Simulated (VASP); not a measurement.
Input:

```cif
data_Ag4O2
_chemical_formula_sum 'Ag4 O2'
_space_group_name_H-M_alt 'P 1'
_space_group_IT_number 1
_cell_length_a 4.74858
_cell_length_b 4.74858
_cell_length_c 4.74858
_cell_angle_alpha 90.000
_cell_angle_beta 90.000
_cell_angle_gamma 90.000
loop_
_space_group_symop_operation_xyz
  'x, y, z'
loop_
_atom_site_label
_atom_site_type_symbol
_atom_site_fract_x
_atom_site_fract_y
_atom_site_fract_z
_atom_site_occupancy
Ag1 Ag 0.75000 0.25000 0.75000 1
Ag2 Ag 0.25000 0.75000 0.75000 1
Ag3 Ag 0.75000 0.75000 0.25000 1
Ag4 Ag 0.25000 0.25000 0.25000 1
O1 O 0.00000 0.00000 0.00000 1
O2 O 0.50000 0.50000 0.50000 1
```

Level of theory: PBE GGA with D4 dispersion, VASP's PBE PAW potentials (set 64) (plane waves; VASP). Numerical set-up: 520 eV cut-off, 7×7×7 Γ-centred mesh, first-order Methfessel-Paxton smearing of 0.10 eV, potentials Ag O.

Question: Give the energy at these volumes per atom, relative to the lowest: 16.73, 17.27, 17.80, 18.34, 18.87 Å³.

Answer: 19.4, 4.9, 0.0, 3.1, 12.8 meV/atom. A third-order Birch-Murnaghan fit gives B0 = 78.4 GPa and B0′ = 5.2.

Measured: a 4.745 Å at 15 K (computed value off by +0.1 %), as given by M. K. Gupta et al., Journal of Applied Physics (2014), arXiv:1311.4701. The calculation is for a static lattice, while the measured a holds thermal and zero-point effects, which are part of the difference.

The compound is Ag2O in the cuprite structure. It was relaxed first.
